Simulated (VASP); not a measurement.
Set up this calculation in VASP 6.6.1, as the native input.

```
Task                   : single point
Functional             : r2SCAN
Potentials or basis    : VASP PAW PBE potentials, release 64 (Zr_sv, Cu)
Cutoff                 : 520 eV
k mesh                 : 10 × 10 × 10
Occupations            : gaussian, width 0.1 eV
Spin                   : no spin polarisation
Dipole correction      : no
Further INCAR settings : ALGO = Normal; EDIFF = 1e-06; NBANDS = 42
```

The system is ZrCu5.

```
CELL_PARAMETERS angstrom
0.00000 3.41239 3.41239
3.41239 0.00000 3.41239
3.41239 3.41239 0.00000
ATOMIC_POSITIONS crystal
Zr 0.00000 0.00000 0.00000
Cu 0.75000 0.75000 0.75000
Cu 0.37585 0.87245 0.37585
Cu 0.37585 0.37585 0.87245
Cu 0.37585 0.37585 0.37585
Cu 0.87245 0.37585 0.37585
```

These files were run (other wordings do the same):

POSCAR

```
ZrCu5
1.0
    0.0000000000      3.4123862378      3.4123862378
    3.4123862378      0.0000000000      3.4123862378
    3.4123862378      3.4123862378      0.0000000000
Zr Cu
1 5
Direct
    0.0000000000      0.0000000000      0.0000000000
    0.7500000000      0.7500000000      0.7500000000
    0.3758511651      0.8724465046      0.3758511651
    0.3758511651      0.3758511651      0.8724465046
    0.3758511651      0.3758511651      0.3758511651
    0.8724465046      0.3758511651      0.3758511651
```

INCAR.step1

```
ALGO     = Normal         # electronic algorithm
EDIFF    = 1E-4           # SCF threshold, eV
ENCUT    = 520            # plane-wave cutoff, eV
GGA      = PE             # functional
ISMEAR   = 0              # smearing method
LASPH    = T              # aspherical terms in the spheres
LCHARG   = F              # write CHGCAR
LREAL    = F              # projectors in reciprocal space
LWAVE    = T              # write WAVECAR
NBANDS   = 42             # bands
NELM     = 80             # most SCF steps
PREC     = Accurate       # precision mode
SIGMA    = 0.1            # smearing width, eV
```

INCAR.step2

```
ALGO     = Normal         # electronic algorithm
EDIFF    = 1E-6           # SCF threshold, eV
ENCUT    = 520            # plane-wave cutoff, eV
ISIF     = 2              # what is computed and relaxed
ISMEAR   = 0              # smearing method
ISTART   = 1            
LASPH    = T              # aspherical terms in the spheres
LCHARG   = F              # write CHGCAR
LMIXTAU  = T            
LREAL    = F              # projectors in reciprocal space
LWAVE    = F              # write WAVECAR
METAGGA  = R2SCAN         # meta-GGA
NBANDS   = 42             # bands
NELM     = 80             # most SCF steps
PREC     = Accurate       # precision mode
SIGMA    = 0.1            # smearing width, eV
```

KPOINTS

```
k-points
0
Gamma
  10 10 10
```

Potentials or basis: VASP PAW PBE potentials, release 64 (Zr_sv, Cu).

Command:

```sh
$ cat potpaw_PBE.64/Zr_sv/POTCAR potpaw_PBE.64/Cu/POTCAR > POTCAR
$ cp INCAR.step1 INCAR
$ mpirun -np 1 vasp_std > vasp.out
$ cp INCAR.step2 INCAR
$ mpirun -np 1 vasp_std > vasp.out
```

Results of the run:

The pressure is 0.5 GPa and the largest force is 0.004 eV/Å. The band gap on the k mesh is zero (an odd number of electrons rules out a gap without spin polarisation).

Caveat: the PAW data sets were made with another functional, which shifts forces and pressure a little.

It took 12 min on 1 thread of Intel(R) Xeon(R) Platinum 8175M CPU @ 2.50GHz (Skylake/Cascade Lake) (shared host), peak memory 0.3 GiB.
